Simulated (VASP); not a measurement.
# Hf2SnC (P6_3/mmc) in VASP: a series of runs

The runs below take Hf2SnC through single point, with PBEsol.

Everything below comes from runs of VASP 6.6.1. Logs are shortened: lines on timing, memory, paths and dates and some standing lists are left out, and cuts for length are marked.

## 1. The cell of the first run

The structure is hexagonal, space group P6_3/mmc (No. 194). Conventional cell: a = 3.288 Å, b = 3.288 Å, c = 14.472 Å, α = 90.00°, β = 90.00°, γ = 120.00°. Within 3.3 Å of Hf (site symmetry 3m) lie 3 C at 2.26 Å and 3 Sn at 3.05 Å and 9 Hf at 3.11 to 3.29 Å. Within 4.1 Å of Sn (site symmetry -6m2) lie 6 Hf at 3.05 Å and 6 Sn at 3.29 Å and 6 C at 4.09 Å. Within 3.0 Å of C (site symmetry -3m) lie 6 Hf at 2.26 Å.

## 2. Single point, PBEsol

INCAR reads:

```
SYSTEM = Hf2SnC
ALGO = Normal
EDIFF = 1E-6
ENCUT = 520
GGA = PS
ISIF = 2
ISMEAR = 1
LASPH = .TRUE.
LCHARG = .TRUE.
LELF = .TRUE.
LREAL = .FALSE.
LVHAR = .TRUE.
LWAVE = .FALSE.
NBANDS = 48
NELM = 100
PREC = Accurate
SIGMA = 0.1
```

KPOINTS reads:

```
k-points
0
G
  8 8 2
  0 0 0
```

POSCAR reads:

```
Hf2SnC
1.0
    3.2884679963      0.0000000000      0.0000000000
   -1.6442339982      2.8478968243      0.0000000000
    0.0000000000      0.0000000000     14.4723876409
Hf Sn C
4 2 2
Direct
    0.3333333329      0.6666666671      0.0851574937
    0.6666666671      0.3333333329      0.5851574937
    0.6666666671      0.3333333329      0.9148425063
    0.3333333329      0.6666666671      0.4148425063
    0.3333333341      0.6666666659      0.7500000000
    0.6666666659      0.3333333341      0.2500000000
    0.0000000000      0.0000000000      0.0000000000
    0.0000000000      0.0000000000      0.5000000000
```

Potentials or basis: VASP PAW PBE potentials, release 64 (Hf_pv, Sn_d, C).

Run with:

```
cat potpaw_PBE.64/Hf_pv/POTCAR potpaw_PBE.64/Sn_d/POTCAR potpaw_PBE.64/C/POTCAR > POTCAR
mpirun -np 1 vasp_std > vasp.out
```

OUTCAR:

```text
SYSTEM = Hf2SnC
   EDIFF = 1E-6
   ENCUT = 520
   GGA = PS
   ISIF = 2
   ISMEAR = 1
   LASPH = .TRUE.
   LREAL = .FALSE.
   NELM = 100
   PREC = Accurate

 ion  position               nearest neighbor table
   1  0.333  0.667  0.085-   7 2.26   7 2.26   7 2.26   6 3.05   6 3.05   6 3.05   3 3.11   3 3.11
                             3 3.11
   2  0.667  0.333  0.585-   8 2.26   8 2.26   8 2.26   5 3.05   5 3.05   5 3.05   4 3.11   4 3.11
                             4 3.11
   3  0.667  0.333  0.915-   7 2.26   7 2.26   7 2.26   5 3.05   5 3.05   5 3.05   1 3.11   1 3.11
                             1 3.11
   4  0.333  0.667  0.415-   8 2.26   8 2.26   8 2.26   6 3.05   6 3.05   6 3.05   2 3.11   2 3.11
                             2 3.11
   5  0.333  0.667  0.750-   2 3.05   3 3.05   2 3.05   3 3.05   2 3.05   3 3.05
   6  0.667  0.333  0.250-   1 3.05   4 3.05   1 3.05   4 3.05   1 3.05   4 3.05
   7  0.000  0.000  0.000-   1 2.26   3 2.26   3 2.26   1 2.26   3 2.26   1 2.26
   8  0.000  0.000  0.500-   2 2.26   4 2.26   2 2.26   4 2.26   2 2.26   4 2.26

  LATTYP: Found a hexagonal cell.
 ALAT       =     3.2884679963
 C/A-ratio  =     4.4009513418

  Lattice vectors:

 A1 = (   3.2884679963,   0.0000000000,   0.0000000000)
 A2 = (  -1.6442339982,   2.8478968243,   0.0000000000)
 A3 = (   0.0000000000,   0.0000000000,  14.4723876409)

Analysis of symmetry for initial positions (statically):
=====================================================================
 Subroutine PRICEL returns:
 Original cell was already a primitive cell.

 Routine SETGRP: Setting up the symmetry group for a
 hexagonal supercell.

 Subroutine GETGRP returns: Found 24 space group operations
 (whereof 12 operations were pure point group operations)
 out of a pool of 24 trial point group operations.

The static configuration has the point symmetry D_3d.
 The point group associated with its full space group is D_6h.

Analysis of symmetry for dynamics (positions and initial velocities):
=====================================================================
 Subroutine PRICEL returns:
 Original cell was already a primitive cell.

 Routine SETGRP: Setting up the symmetry group for a
 hexagonal supercell.

 Subroutine GETGRP returns: Found 24 space group operations
 (whereof 12 operations were pure point group operations)
 out of a pool of 24 trial point group operations.

The dynamic configuration has the point symmetry D_3d.
 The point group associated with its full space group is D_6h.

 Subroutine INISYM returns: Found 24 space group operations
 (whereof 12 operations are pure point group operations),
 and found     1 'primitive' translations

----------------------------------------------------------------------------------------

                                     Primitive cell

  volume of cell :     135.5371

  direct lattice vectors                    reciprocal lattice vectors
     3.288467996  0.000000000  0.000000000     0.304092970  0.175568158  0.000000000
    -1.644233998  2.847896824  0.000000000     0.000000000  0.351136316  0.000000000
     0.000000000  0.000000000 14.472387641     0.000000000  0.000000000  0.069097099

  length of vectors
     3.288467996  3.288467996 14.472387641     0.351136316  0.351136316  0.069097099

  position of ions in fractional coordinates (direct lattice)
     0.333333333  0.666666667  0.085157494
     0.666666667  0.333333333  0.585157494
     0.666666667  0.333333333  0.914842506
     0.333333333  0.666666667  0.414842506
     0.333333334  0.666666666  0.750000000
     0.666666666  0.333333334  0.250000000
     0.000000000  0.000000000  0.000000000
     0.000000000  0.000000000  0.500000000

  ion indices of the primitive-cell ions
   primitive index   ion index
                 1           1
                 2           2
                 3           3
                 4           4
                 5           5
                 6           6
                 7           7
                 8           8

----------------------------------------------------------------------------------------

 KPOINTS: k-points

Automatic generation of k-mesh.
 Grid dimensions read from file:
 generate k-points for:    8    8    2

 Generating k-lattice:

  Cartesian coordinates                     Fractional coordinates (reciprocal lattice)
     0.038011621  0.021946020  0.000000000     0.125000000  0.000000000  0.000000000
     0.000000000  0.043892040  0.000000000     0.000000000  0.125000000  0.000000000
     0.000000000  0.000000000  0.034548549     0.000000000  0.000000000  0.500000000

  Length of vectors
     0.043892040  0.043892040  0.034548549

  Shift w.r.t. Gamma in fractional coordinates (k-lattice)
     0.000000000  0.000000000  0.000000000

 Subroutine IBZKPT returns following result:
 ===========================================

 Found     20 irreducible k-points:

 Following reciprocal coordinates:
            Coordinates               Weight
  0.000000  0.000000  0.000000      1.000000
  0.125000  0.000000  0.000000      6.000000
  0.250000  0.000000  0.000000      6.000000
  0.375000  0.000000  0.000000      6.000000
  0.500000  0.000000  0.000000      3.000000
  0.125000  0.125000  0.000000      6.000000
[... 12 lines left out ...]
  0.250000  0.250000  0.500000      6.000000
  0.375000  0.250000  0.500000      6.000000
   k-points           NKPTS =     20   k-points in BZ     NKDIM =     20   number of bands    NBANDS=     48
   number of dos      NEDOS =    301   number of ions     NIONS =      8
   total plane-waves  NPLWV =  62208
   dimension x,y,z NGX =    24 NGY =   24 NGZ =  108
   dimension x,y,z NGXF=    48 NGYF=   48 NGZF=  216
   ions per type =               4   2   2
   NGX,Y,Z   is equivalent  to a cutoff of  12.13, 12.13, 12.41 a.u.
   NGXF,Y,Z  is equivalent  to a cutoff of  24.27, 24.27, 24.81 a.u.
 SYSTEM =  Hf2SnC
   PREC   = accura    normal or accurate (medium, high low for compatibility)
   ISTART =      0    job   : 0-new  1-cont  2-samecut
   ICHARG =      2    charge: 1-file 2-atom 10-const
   ISPIN  =      1    spin polarized calculation?
   LNONCOLLINEAR =      F non collinear calculations
   LSORBIT =      F    spin-orbit coupling
   LASPH  =      T    aspherical Exc in radial PAW
   ENCUT  =  520.0 eV  38.22 Ry    6.18 a.u.   6.11  6.11 26.91*2*pi/ulx,y,z
   NELM   =    100;   NELMIN=  2; NELMDL= -5     # of ELM steps
   EDIFF  = 0.1E-05   stopping-criterion for ELM
   LREAL  =      F    real-space projection
   EDIFFG = 0.1E-04   stopping-criterion for IOM
   NSW    =      0    number of steps for IOM
   IBRION =     -1    ionic relax: 0-MD 1-quasi-New 2-CG
   NFREE  =      0    steps in history (QN), initial steepest desc. (CG)
   ISIF   =      2    stress and relaxation
   ISYM   =      2    0-nonsym 1-usesym 2-fastsym
   POTIM  = 0.5000    time-step for ionic-motion
   TEBEG  =    0.0;   TEEND  =   0.0 temperature during run
   PSTRESS=    0.0 pullay stress
   NELECT =      76.0000    total number of electrons
   NUPDOWN=      -1.0000    fix difference up-down
   EMIN   =  10.00;   EMAX   =-10.00  energy-range for DOS
   EFERMI =   0.00;   METHOD = LEGACY
   ISMEAR =     1;   SIGMA  =   0.10  broadening in eV -4-tet -1-fermi 0-gaus
   EFERMI_NEDOS =   21; number of points for ismear=-14 and -15
   IALGO  =     38    algorithm
   IMIX   =      4    mixing-type and parameters
     AMIX     =   0.40;   BMIX     =  1.00
     AMIX_MAG =   1.60;   BMIX_MAG =  1.00
  volume/ion in A,a.u.               =      16.94       114.33
  Fermi-wavevector in a.u.,A,eV,Ry     =   1.349978  2.551088 24.795808  1.822440
  Thomas-Fermi vector in A             =   2.477520
   LORBIT       =      0    0 simple, 1 ext, 2 COOP (PROOUT), +10 PAW based schemes
   GGA     = PS    functional components
   LHFCALC =     F    Hartree Fock is set to
   AEXX    =    0.0000 exact exchange contribution
   IVDW    =     0    specifies the selected vdW correction
   LEPSILON=     F    determine dielectric tensor
   LRPA    =     F    only Hartree local field effects (RPA)
 non-spin polarized calculation
 Methfessel and Paxton  Order N= 1 SIGMA  =   0.10
  energy-cutoff  :      520.00
  volume of cell :      135.54
 maximum number of plane-waves:      3686
   NGX = 13   NGY = 13   NGZ = 53

 number of electron      76.0000009 magnetization

 Free energy of the ion-electron system (eV)
  ---------------------------------------------------
  ext. energy  EPLUGINS =         0.00000000
  ---------------------------------------------------
  free energy    TOTEN  =       -76.59354230 eV

  energy without entropy =      -76.58965003  energy(sigma->0) =      -76.59224488

 E-fermi :   7.6486     XC(G=0): -11.9039

 val. band max:        7.6347136709   @ k =   0.1250   0.0000   0.0000
 cond. band min:       7.6526939525   @ k =   0.1250   0.0000   0.5000
 fundamental gap:      0.0179802816
 Fermi energy:         7.6486330059

 k-point     1 :       0.0000    0.0000    0.0000
  band No.  band energies     occupation
      1     -23.3353      2.00000
      2     -23.3288      2.00000
      3     -22.8175      2.00000
      4     -22.8100      2.00000
      5     -22.7167      2.00000
      6     -22.7167      2.00000
[... 40 lines left out ...]
     47      11.2985      0.00000
     48      11.3770      0.00000

 k-point     2 :       0.1250    0.0000    0.0000
  band No.  band energies     occupation
      1     -23.3140      2.00000
      2     -23.3087      2.00000
      3     -22.8625      2.00000
      4     -22.8572      2.00000
      5     -22.7539      2.00000
      6     -22.7525      2.00000
[... 40 lines left out ...]
     47      11.4275      0.00000
     48      11.4489      0.00000

 k-point     3 :       0.2500    0.0000    0.0000
  band No.  band energies     occupation
      1     -23.2698      2.00000
      2     -23.2673      2.00000
      3     -23.0248      2.00000
      4     -23.0217      2.00000
      5     -22.8564      2.00000
      6     -22.8540      2.00000
[... 856 lines left out ...]
     47      11.3788      0.00000
     48      11.3788      0.00000

 k-point    20 :       0.3750    0.2500    0.5000
  band No.  band energies     occupation
      1     -23.2100      2.00000
      2     -23.2100      2.00000
      3     -23.1767      2.00000
      4     -23.1767      2.00000
      5     -23.0739      2.00000
      6     -23.0739      2.00000
[... 40 lines left out ...]
     47      10.7888      0.00000
     48      10.7888      0.00000

------------------------ aborting loop because EDIFF is reached ----------------------------------------

  FORCE on cell =-STRESS in cart. coord.  units (eV):
  Direction    XX          YY          ZZ          XY          YZ          ZX
  --------------------------------------------------------------------------------------
  -------------------------------------------------------------------------------------
  Total       -0.2356704     -0.2356704     -0.3088434      0.0000000     -0.0000000      0.0000000
  in kB       -2.7858488     -2.7858488     -3.6508236      0.0000000     -0.0000000      0.0000000
  external PRESSURE =      -3.0741738 kB  Pullay stress =       0.0000000 kB

 VOLUME and BASIS-vectors are now :
 -----------------------------------------------------------------------------
  energy-cutoff  :      520.00
  volume of cell :      135.54
      direct lattice vectors                 reciprocal lattice vectors
     3.288467996  0.000000000  0.000000000     0.304092970  0.175568158  0.000000000
    -1.644233998  2.847896824  0.000000000     0.000000000  0.351136316  0.000000000
     0.000000000  0.000000000 14.472387641     0.000000000  0.000000000  0.069097099

 POSITION                                       TOTAL-FORCE (eV/Angst)
 -----------------------------------------------------------------------------------
     -0.00000      1.89860      1.23243        -0.000000      0.000000     -0.061593
      1.64423      0.94930      8.46863         0.000000     -0.000000     -0.061593
      1.64423      0.94930     13.23996         0.000000     -0.000000      0.061593
     -0.00000      1.89860      6.00376        -0.000000      0.000000      0.061593
      0.00000      1.89860     10.85429        -0.000000     -0.000000      0.000000
      1.64423      0.94930      3.61810         0.000000      0.000000      0.000000
      0.00000      0.00000      0.00000         0.000000      0.000000      0.000000
      0.00000      0.00000      7.23619        -0.000000      0.000000      0.000000
 -----------------------------------------------------------------------------------
    total drift:                               -0.000002      0.000001     -0.000000

  FREE ENERGIE OF THE ION-ELECTRON SYSTEM (eV)
  ---------------------------------------------------
  free  energy   TOTEN  =       -76.5935423017 eV

  energy  without entropy=      -76.5896500340  energy(sigma->0) =      -76.59224488
```

Wall time 1.7 min (1 thread of Intel Xeon Platinum 8259CL at 2.50GHz (Skylake/Cascade Lake), shared host); peak memory 0.3 GiB.

What came out:

| Quantity | Value |
| --- | --- |
| Free energy | -76.5935 eV |
| Pressure | -0.3 GPa |
| Largest force | 0.062 eV/Å |
| Band gap on the k mesh | zero (bands 38 and 39 overlap by 1.76 eV) |

Forces in eV/Å, atoms in the order of the input:
```
Hf   0.000  0.000 -0.062
Hf   0.000  0.000 -0.062
Hf   0.000  0.000  0.062
Hf   0.000  0.000  0.062
Sn   0.000  0.000  0.000
Sn   0.000  0.000  0.000
C    0.000  0.000  0.000
C    0.000  0.000  0.000
```

Stress tensor (GPa, compression positive):
```
-0.28  0.00  0.00
 0.00 -0.28  0.00
 0.00  0.00 -0.37
```

Levels at points of the mesh, in eV from the Fermi level:
| k point | band 35 | band 36 | band 37 | band 38 | band 39 | band 40 | band 41 | band 42 |
| --- | --- | --- | --- | --- | --- | --- | --- | --- |
| (0.00, 0.00, 0.00) | -0.29 | 0.41 | 0.81 | 0.81 | 0.86 | 0.86 | 2.22 | 2.22 |
| (0.50, 0.00, 0.00) | -2.39 | -2.22 | -2.14 | -2.13 | 1.09 | 1.43 | 2.12 | 2.21 |
| (0.00, 0.00, 0.50) | 0.11 | 0.11 | 0.83 | 0.83 | 0.83 | 0.83 | 2.39 | 2.39 |
| (0.50, 0.00, 0.50) | -2.29 | -2.29 | -2.13 | -2.13 | 1.62 | 1.62 | 1.71 | 1.71 |

Caveat: the PAW data sets were made with another functional, which shifts forces and pressure a little; spin-orbit coupling is left out, which moves the levels of the heavy elements.

## 3. Single point, PBEsol

This run uses another cell than the first one, of 17.27 Å³/atom.

INCAR reads:

```
PREC = Accurate
ENCUT = 520
EDIFF = 1E-7
ISMEAR = 1
SIGMA = 0.1
LREAL = False
LASPH = True
NELM = 80
ALGO = Normal
ISIF = 2
LWAVE = False
LCHARG = True
GGA = PS
LELF = True
LVHAR = True
NBANDS = 48
```

KPOINTS reads:

```
Automatic mesh
0
Gamma
  8 8 2
```

POSCAR reads:

```
Hf2SnC
1.0
    3.3267920000      0.0000000000      0.0000000000
   -1.6633960000      2.8810863851      0.0000000000
    0.0000000000      0.0000000000     14.4162800000
Hf Sn C
4 2 2
Direct
    0.3333330000      0.6666670000      0.0843880000
    0.6666670000      0.3333330000      0.5843880000
    0.6666670000      0.3333330000      0.9156120000
    0.3333330000      0.6666670000      0.4156120000
    0.3333330000      0.6666670000      0.7500000000
    0.6666670000      0.3333330000      0.2500000000
    0.0000000000      0.0000000000      0.0000000000
    0.0000000000      0.0000000000      0.5000000000
```

Potentials or basis: VASP PAW PBE potentials, release 64 (Hf_pv, Sn_d, C).

Run with:

```
cat potpaw_PBE.64/Hf_pv/POTCAR potpaw_PBE.64/Sn_d/POTCAR potpaw_PBE.64/C/POTCAR > POTCAR
mpirun -np 1 vasp_std > vasp.out
```

Run time: 2.6 min. Hardware: 1 thread of Intel Xeon Platinum 8259CL at 2.50GHz (Skylake/Cascade Lake), shared host; peak memory 0.34 GiB.

The run converged. Its results:

```yaml
Free_energy: -76.5600 eV
Pressure: -2.8 GPa
Band_gap_on_the_k_mesh: zero (bands 38 and 39 overlap by 1.65 eV)
```

Forces on the atoms (eV/Å):
```
Hf   0.000  0.000  0.003
Hf   0.000  0.000  0.003
Hf   0.000  0.000 -0.003
Hf   0.000  0.000 -0.003
Sn   0.000  0.000  0.000
Sn   0.000  0.000  0.000
C    0.000  0.000  0.000
C    0.000  0.000  0.000
```

Stress tensor (GPa, compression positive):
```
-3.48  0.00  0.00
 0.00 -3.48  0.00
 0.00  0.00 -1.44
```

Levels at points of the mesh, in eV from the Fermi level:
| k point | band 36 | band 37 | band 38 | band 39 | band 40 | band 41 |
| --- | --- | --- | --- | --- | --- | --- |
| (0.00, 0.00, 0.00) | 0.61 | 0.73 | 0.73 | 0.78 | 0.78 | 2.12 |
| (0.50, 0.00, 0.00) | -2.23 | -2.08 | -2.06 | 1.09 | 1.35 | 1.98 |
| (0.00, 0.00, 0.50) | 0.32 | 0.76 | 0.76 | 0.76 | 0.76 | 2.30 |
| (0.50, 0.00, 0.50) | -2.29 | -2.06 | -2.06 | 1.61 | 1.61 | 1.62 |

Caveat: the PAW data sets were made with another functional, which shifts forces and pressure a little; spin-orbit coupling is left out, which moves the levels of the heavy elements.

The gap in the log of VASP goes by the Fermi energy; the results here count the filled bands.